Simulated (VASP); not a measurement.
# LuSi2Os2 (I4/mmm) in VASP: single point with r2SCAN

Aim: the single point of LuSi2Os2 with r2SCAN.

Everything below comes from runs of VASP 6.6.1. Logs are shortened: lines on timing, memory, paths and dates and some standing lists are left out, and cuts for length are marked.

**1. The cell of the first run**

The structure is tetragonal, space group I4/mmm (No. 139). The conventional cell has a = 4.200 Å, b = 4.200 Å, c = 9.606 Å, α = 90.00°, β = 90.00°, γ = 90.00°. Lu (site symmetry 4/mmm) has 8 Os at 3.19 Å and 10 Si at 3.22 to 3.56 Å within 4.2 Å. Within 3.2 Å of Si (site symmetry 4mm) lie 4 Os at 2.40 Å and 1 Si at 2.49 Å. Within 3.2 Å of Os (site symmetry -4m2) lie 4 Si at 2.40 Å and 4 Os at 2.97 Å and 4 Lu at 3.19 Å.

**2. Single point, r2SCAN**

POSCAR reads:

```
LuSi2Os2
1.0
   -2.1001015700      2.1001015700      4.8029664000
    2.1001015700     -2.1001015700      4.8029664000
    2.1001015700      2.1001015700     -4.8029664000
Lu Si Os
1 2 2
Direct
    0.0000000000      0.0000000000      0.0000000000
    0.3702378256      0.3702378256      0.0000000000
    0.6297621744      0.6297621744      0.0000000000
    0.7500000000      0.2500000000      0.5000000000
    0.2500000000      0.7500000000      0.5000000000
```

INCAR.step1 reads:

```
SYSTEM = LuSi2Os2
PREC     = Accurate       ! precision mode
ENCUT    = 520            ! plane-wave cutoff, eV
ISMEAR   = -1             ! smearing method
SIGMA    = 0.1            ! smearing width, eV
LREAL    = .False.        ! projectors in reciprocal space
LASPH    = .True.         ! aspherical terms in the spheres
NELM     = 80             ! most SCF steps
NBANDS   = 32             ! bands
GGA      = PE             ! functional
ALGO     = Normal         ! electronic algorithm
EDIFF    = 1E-4           ! SCF threshold, eV
LWAVE    = .True.         ! write WAVECAR
LCHARG   = .False.        ! write CHGCAR
```

INCAR.step2 reads:

```
SYSTEM = LuSi2Os2
PREC     = Accurate       ! precision mode
ENCUT    = 520            ! plane-wave cutoff, eV
EDIFF    = 1E-6           ! SCF threshold, eV
ISMEAR   = -1             ! smearing method
SIGMA    = 0.1            ! smearing width, eV
LREAL    = .False.        ! projectors in reciprocal space
LASPH    = .True.         ! aspherical terms in the spheres
NELM     = 80             ! most SCF steps
ALGO     = Normal         ! electronic algorithm
ISIF     = 2              ! what is computed and relaxed
LWAVE    = .False.        ! write WAVECAR
LCHARG   = .False.        ! write CHGCAR
METAGGA  = R2SCAN         ! meta-GGA
LMIXTAU  = .True.       
NBANDS   = 32             ! bands
ISTART   = 1
```

KPOINTS reads:

```
Automatic mesh
0
Gamma
  11 11 11
  0 0 0
```

Potentials or basis: VASP PAW PBE potentials, release 64 (Lu, Si, Os).

Command:

```bash
cat potpaw_PBE.64/Lu/POTCAR potpaw_PBE.64/Si/POTCAR potpaw_PBE.64/Os/POTCAR > POTCAR
cp INCAR.step1 INCAR
mpirun -np 1 vasp_std > vasp.out
cp INCAR.step2 INCAR
mpirun -np 1 vasp_std > vasp.out
```

OUTCAR:

```text
SYSTEM = LuSi2Os2
   PREC = Accurate
   ENCUT = 520
   EDIFF = 1E-6
   ISMEAR = -1
   LREAL = .False.
   LASPH = .True.
   NELM = 80
   ISIF = 2
   METAGGA = R2SCAN
   ISTART = 1

 ion  position               nearest neighbor table
   1  0.000  0.000  0.000-   4 3.19   5 3.19   4 3.19   5 3.19   4 3.19   5 3.19   4 3.19   5 3.19
                             3 3.22   3 3.22   2 3.22   2 3.22   3 3.22   2 3.22   3 3.22   2 3.22
   2  0.370  0.370  0.000-   4 2.40   5 2.40   5 2.40   4 2.40   3 2.49   1 3.22   1 3.22   1 3.22
                             1 3.22
   3  0.630  0.630  0.000-   4 2.40   5 2.40   5 2.40   4 2.40   2 2.49   1 3.22   1 3.22   1 3.22
                             1 3.22
   4  0.750  0.250  0.500-   3 2.40   2 2.40   2 2.40   3 2.40   5 2.97   5 2.97   5 2.97   5 2.97
                             1 3.19   1 3.19   1 3.19   1 3.19
   5  0.250  0.750  0.500-   3 2.40   2 2.40   2 2.40   3 2.40   4 2.97   4 2.97   4 2.97   4 2.97
                             1 3.19   1 3.19   1 3.19   1 3.19

  LATTYP: Found a body centered tetragonal cell.
 ALAT       =     4.2002031400
 C/A-ratio  =     2.2870162418

  Lattice vectors:

 A1 = (  -2.1001015700,   2.1001015700,   4.8029664000)
 A2 = (   2.1001015700,  -2.1001015700,   4.8029664000)
 A3 = (   2.1001015700,   2.1001015700,  -4.8029664000)

Analysis of symmetry for initial positions (statically):
=====================================================================
 Subroutine PRICEL returns:
 Original cell was already a primitive cell.

 Routine SETGRP: Setting up the symmetry group for a
 body centered tetragonal supercell.

 Subroutine GETGRP returns: Found 16 space group operations
 (whereof 16 operations were pure point group operations)
 out of a pool of 16 trial point group operations.

The static configuration has the point symmetry D_4h.

Analysis of symmetry for dynamics (positions and initial velocities):
=====================================================================
 Subroutine PRICEL returns:
 Original cell was already a primitive cell.

 Routine SETGRP: Setting up the symmetry group for a
 body centered tetragonal supercell.

 Subroutine GETGRP returns: Found 16 space group operations
 (whereof 16 operations were pure point group operations)
 out of a pool of 16 trial point group operations.

The dynamic configuration has the point symmetry D_4h.

 Subroutine INISYM returns: Found 16 space group operations
 (whereof 16 operations are pure point group operations),
 and found     1 'primitive' translations

----------------------------------------------------------------------------------------

                                     Primitive cell

  volume of cell :      84.7325

  direct lattice vectors                    reciprocal lattice vectors
    -2.100101570  2.100101570  4.802966400     0.000000000  0.238083723  0.104102331
     2.100101570 -2.100101570  4.802966400     0.238083723  0.000000000  0.104102331
     2.100101570  2.100101570 -4.802966400     0.238083723  0.238083723  0.000000000

  length of vectors
     5.647064675  5.647064675  5.647064675     0.259848330  0.259848330  0.336701230

  position of ions in fractional coordinates (direct lattice)
     0.000000000  0.000000000  0.000000000
     0.370237826  0.370237826  0.000000000
     0.629762174  0.629762174  0.000000000
     0.750000000  0.250000000  0.500000000
     0.250000000  0.750000000  0.500000000

  ion indices of the primitive-cell ions
   primitive index   ion index
                 1           1
                 2           2
                 3           3
                 4           4
                 5           5

----------------------------------------------------------------------------------------

 KPOINTS: Automatic mesh

Automatic generation of k-mesh.
 Grid dimensions read from file:
 generate k-points for:   11   11   11

 Generating k-lattice:

  Cartesian coordinates                     Fractional coordinates (reciprocal lattice)
     0.000000000  0.021643975  0.009463848     0.090909091  0.000000000  0.000000000
     0.021643975  0.000000000  0.009463848     0.000000000  0.090909091  0.000000000
     0.021643975  0.021643975  0.000000000     0.000000000  0.000000000  0.090909091

  Length of vectors
     0.023622575  0.023622575  0.030609203

  Shift w.r.t. Gamma in fractional coordinates (k-lattice)
     0.000000000  0.000000000  0.000000000

 Subroutine IBZKPT returns following result:
 ===========================================

 Found    126 irreducible k-points:

 Following reciprocal coordinates:
            Coordinates               Weight
  0.000000  0.000000  0.000000      1.000000
  0.090909  0.000000 -0.000000      8.000000
  0.181818  0.000000 -0.000000      8.000000
  0.272727  0.000000  0.000000      8.000000
  0.363636 -0.000000  0.000000      8.000000
  0.454545  0.000000 -0.000000      8.000000
[... 16 lines left out ...]
 -0.272727  0.181818  0.000000     16.000000
 -0.181818  0.181818  0.000000      4.000000
 [... further k-points ...]
   k-points           NKPTS =    126   k-points in BZ     NKDIM =    126   number of bands    NBANDS=     32
   number of dos      NEDOS =    301   number of ions     NIONS =      5
   total plane-waves  NPLWV =  74088
   dimension x,y,z NGX =    42 NGY =   42 NGZ =   42
   dimension x,y,z NGXF=    84 NGYF=   84 NGZF=   84
   ions per type =               1   2   2
   NGX,Y,Z   is equivalent  to a cutoff of  12.36, 12.36, 12.36 a.u.
   NGXF,Y,Z  is equivalent  to a cutoff of  24.73, 24.73, 24.73 a.u.
 SYSTEM =  LuSi2Os2
   PREC   = accura    normal or accurate (medium, high low for compatibility)
   ISTART =      1    job   : 0-new  1-cont  2-samecut
   ICHARG =      0    charge: 1-file 2-atom 10-const
   ISPIN  =      1    spin polarized calculation?
   LNONCOLLINEAR =      F non collinear calculations
   LSORBIT =      F    spin-orbit coupling
   LASPH  =      T    aspherical Exc in radial PAW
   ENCUT  =  520.0 eV  38.22 Ry    6.18 a.u.  10.50 10.50 10.50*2*pi/ulx,y,z
   NELM   =     80;   NELMIN=  2; NELMDL=  0     # of ELM steps
   EDIFF  = 0.1E-05   stopping-criterion for ELM
   LREAL  =      F    real-space projection
   EDIFFG = 0.1E-04   stopping-criterion for IOM
   NSW    =      0    number of steps for IOM
   IBRION =     -1    ionic relax: 0-MD 1-quasi-New 2-CG
   NFREE  =      0    steps in history (QN), initial steepest desc. (CG)
   ISIF   =      2    stress and relaxation
   ISYM   =      2    0-nonsym 1-usesym 2-fastsym
   POTIM  = 0.5000    time-step for ionic-motion
   TEBEG  =    0.0;   TEEND  =   0.0 temperature during run
   PSTRESS=    0.0 pullay stress
   NELECT =      49.0000    total number of electrons
   NUPDOWN=      -1.0000    fix difference up-down
   EMIN   =  10.00;   EMAX   =-10.00  energy-range for DOS
   EFERMI =   0.00;   METHOD = LEGACY
   ISMEAR =    -1;   SIGMA  =   0.10  broadening in eV -4-tet -1-fermi 0-gaus
   EFERMI_NEDOS =   21; number of points for ismear=-14 and -15
   IALGO  =     38    algorithm
   IMIX   =      4    mixing-type and parameters
     AMIX     =   0.40;   BMIX     =  1.00
     AMIX_MAG =   1.60;   BMIX_MAG =  1.00
  volume/ion in A,a.u.               =      16.95       114.36
  Fermi-wavevector in a.u.,A,eV,Ry     =   1.363924  2.577442 25.310761  1.860288
  Thomas-Fermi vector in A             =   2.490285
   LORBIT       =      0    0 simple, 1 ext, 2 COOP (PROOUT), +10 PAW based schemes
   METAGGA = R2SCAN    functional components
   LHFCALC =     F    Hartree Fock is set to
   AEXX    =    0.0000 exact exchange contribution
   IVDW    =     0    specifies the selected vdW correction
   LEPSILON=     F    determine dielectric tensor
   LRPA    =     F    only Hartree local field effects (RPA)
 non-spin polarized calculation
  energy-cutoff  :      520.00
  volume of cell :       84.73
 maximum number of plane-waves:      2296
 NGX is ok and might be reduce to    42
   NGX = 21   NGY = 21   NGZ = 21

 number of electron      49.0000007 magnetization

 Free energy of the ion-electron system (eV)
  ---------------------------------------------------
  ext. energy  EPLUGINS =         0.00000000
  ---------------------------------------------------
  free energy    TOTEN  =      -165.36542066 eV

  energy without entropy =     -165.27785694  energy(sigma->0) =     -165.32163880

 E-fermi :   6.6676     XC(G=0): -12.8978

 val. band max:        6.6674662653   @ k =  -0.1818  -0.2727   0.1818
 cond. band min:       6.6677833300   @ k =  -0.2727  -0.2727   0.2727
 fundamental gap:      0.0003170647
 Fermi energy:         6.6675702147

 k-point     1 :       0.0000    0.0000    0.0000
  band No.  band energies     occupation
      1     -51.3426      2.00000
      2     -21.3763      2.00000
      3     -21.3763      2.00000
      4     -21.2329      2.00000
      5      -5.1265      2.00000
      6      -1.5134      2.00000
[... 24 lines left out ...]
     31      11.1914      0.00000
     32      11.2868      0.00000

 k-point     2 :       0.0909    0.0000   -0.0000
  band No.  band energies     occupation
      1     -51.3425      2.00000
      2     -21.3793      2.00000
      3     -21.3760      2.00000
      4     -21.2329      2.00000
      5      -5.0299      2.00000
      6      -1.5115      2.00000
[... 24 lines left out ...]
     31      11.3727      0.00000
     32      11.7538      0.00000

 k-point     3 :       0.1818    0.0000   -0.0000
  band No.  band energies     occupation
      1     -51.3424      2.00000
      2     -21.3872      2.00000
      3     -21.3750      2.00000
      4     -21.2329      2.00000
      5      -4.7497      2.00000
      6      -1.5195      2.00000
[... 24 lines left out ...]
     31      11.9955      0.00000
     32      12.1838      0.00000

 k-point     4 :       0.2727    0.0000    0.0000
  band No.  band energies     occupation
      1     -51.3422      2.00000
      2     -21.3975      2.00000
      3     -21.3738      2.00000
      4     -21.2329      2.00000
      5      -4.3177      2.00000
      6      -1.5797      2.00000
[... 654 lines left out ...]
     31      12.1154      0.00000
     32      12.3001      0.00000

 k-point    23 :      -0.2727    0.1818    0.0000
  band No.  band energies     occupation
      1     -51.3421      2.00000
      2     -21.3963      2.00000
      3     -21.3844      2.00000
      4     -21.2313      2.00000
      5      -4.1520      2.00000
      6      -1.1848      2.00000
[... 24 lines left out ...]
     31      12.0032      0.00000
     32      12.2344      0.00000

 k-point    24 :      -0.1818    0.1818    0.0000
  band No.  band energies     occupation
      1     -51.3422      2.00000
      2     -21.3871      2.00000
      3     -21.3848      2.00000
      4     -21.2317      2.00000
      5      -4.5059      2.00000
      6      -1.2451      2.00000
[... 24 lines left out ...]
     31      11.9119      0.00000
     32      12.2570      0.00000

 [... further k-points ...]
[... 5 lines left out ...]
  --------------------------------------------------------------------------------------
  -------------------------------------------------------------------------------------
  Total       -3.2038084     -3.2038084     -3.3237783      0.0000000      0.0000000      0.0000000
  in kB      -60.5796811    -60.5796811    -62.8481489      0.0000000      0.0000000      0.0000000
  external PRESSURE =     -61.3358370 kB  Pullay stress =       0.0000000 kB

 VOLUME and BASIS-vectors are now :
 -----------------------------------------------------------------------------
  energy-cutoff  :      520.00
  volume of cell :       84.73
      direct lattice vectors                 reciprocal lattice vectors
    -2.100101570  2.100101570  4.802966400     0.000000000  0.238083723  0.104102331
     2.100101570 -2.100101570  4.802966400     0.238083723  0.000000000  0.104102331
     2.100101570  2.100101570 -4.802966400     0.238083723  0.238083723  0.000000000

 POSITION                                       TOTAL-FORCE (eV/Angst)
 -----------------------------------------------------------------------------------
      0.00000      0.00000      0.00000        -0.000000     -0.000000     -0.000000
      0.00000      0.00000      3.55648         0.000000      0.000000      0.050611
      0.00000      0.00000      6.04945         0.000000      0.000000     -0.050611
     -0.00000      2.10010      2.40148        -0.000000     -0.000000      0.000000
      2.10010     -0.00000      2.40148        -0.000000     -0.000000     -0.000000
 -----------------------------------------------------------------------------------
    total drift:                               -0.000000     -0.000000      0.000000

  FREE ENERGIE OF THE ION-ELECTRON SYSTEM (eV)
  ---------------------------------------------------
  free  energy   TOTEN  =      -165.3654206588 eV

  energy  without entropy=     -165.2778569378  energy(sigma->0) =     -165.32163880
```

Run time: 40 min. Hardware: 1 thread of Intel Xeon Platinum 8259CL at 2.50GHz (Skylake/Cascade Lake), shared host; peak memory 0.54 GiB.

Results:

| Quantity | Value |
| --- | --- |
| Free energy | -165.3654 eV |
| Pressure | -6.1 GPa |
| Largest force | 0.051 eV/Å |

Forces on the atoms (eV/Å):
```
Lu   0.000  0.000  0.000
Si   0.000  0.000  0.051
Si   0.000  0.000 -0.051
Os   0.000  0.000  0.000
Os   0.000  0.000  0.000
```

Levels at points of the mesh, in eV from the Fermi level:
| k point | band 21 | band 22 | band 23 | band 24 | band 25 | band 26 | band 27 | band 28 |
| --- | --- | --- | --- | --- | --- | --- | --- | --- |
| (0.00, 0.00, 0.00) | -1.03 | -0.94 | -0.38 | -0.38 | -0.07 | 0.33 | 2.39 | 3.61 |

Caveat: the PAW data sets were made with another functional, which shifts forces and pressure a little; spin-orbit coupling is left out, which moves the levels of the heavy elements.
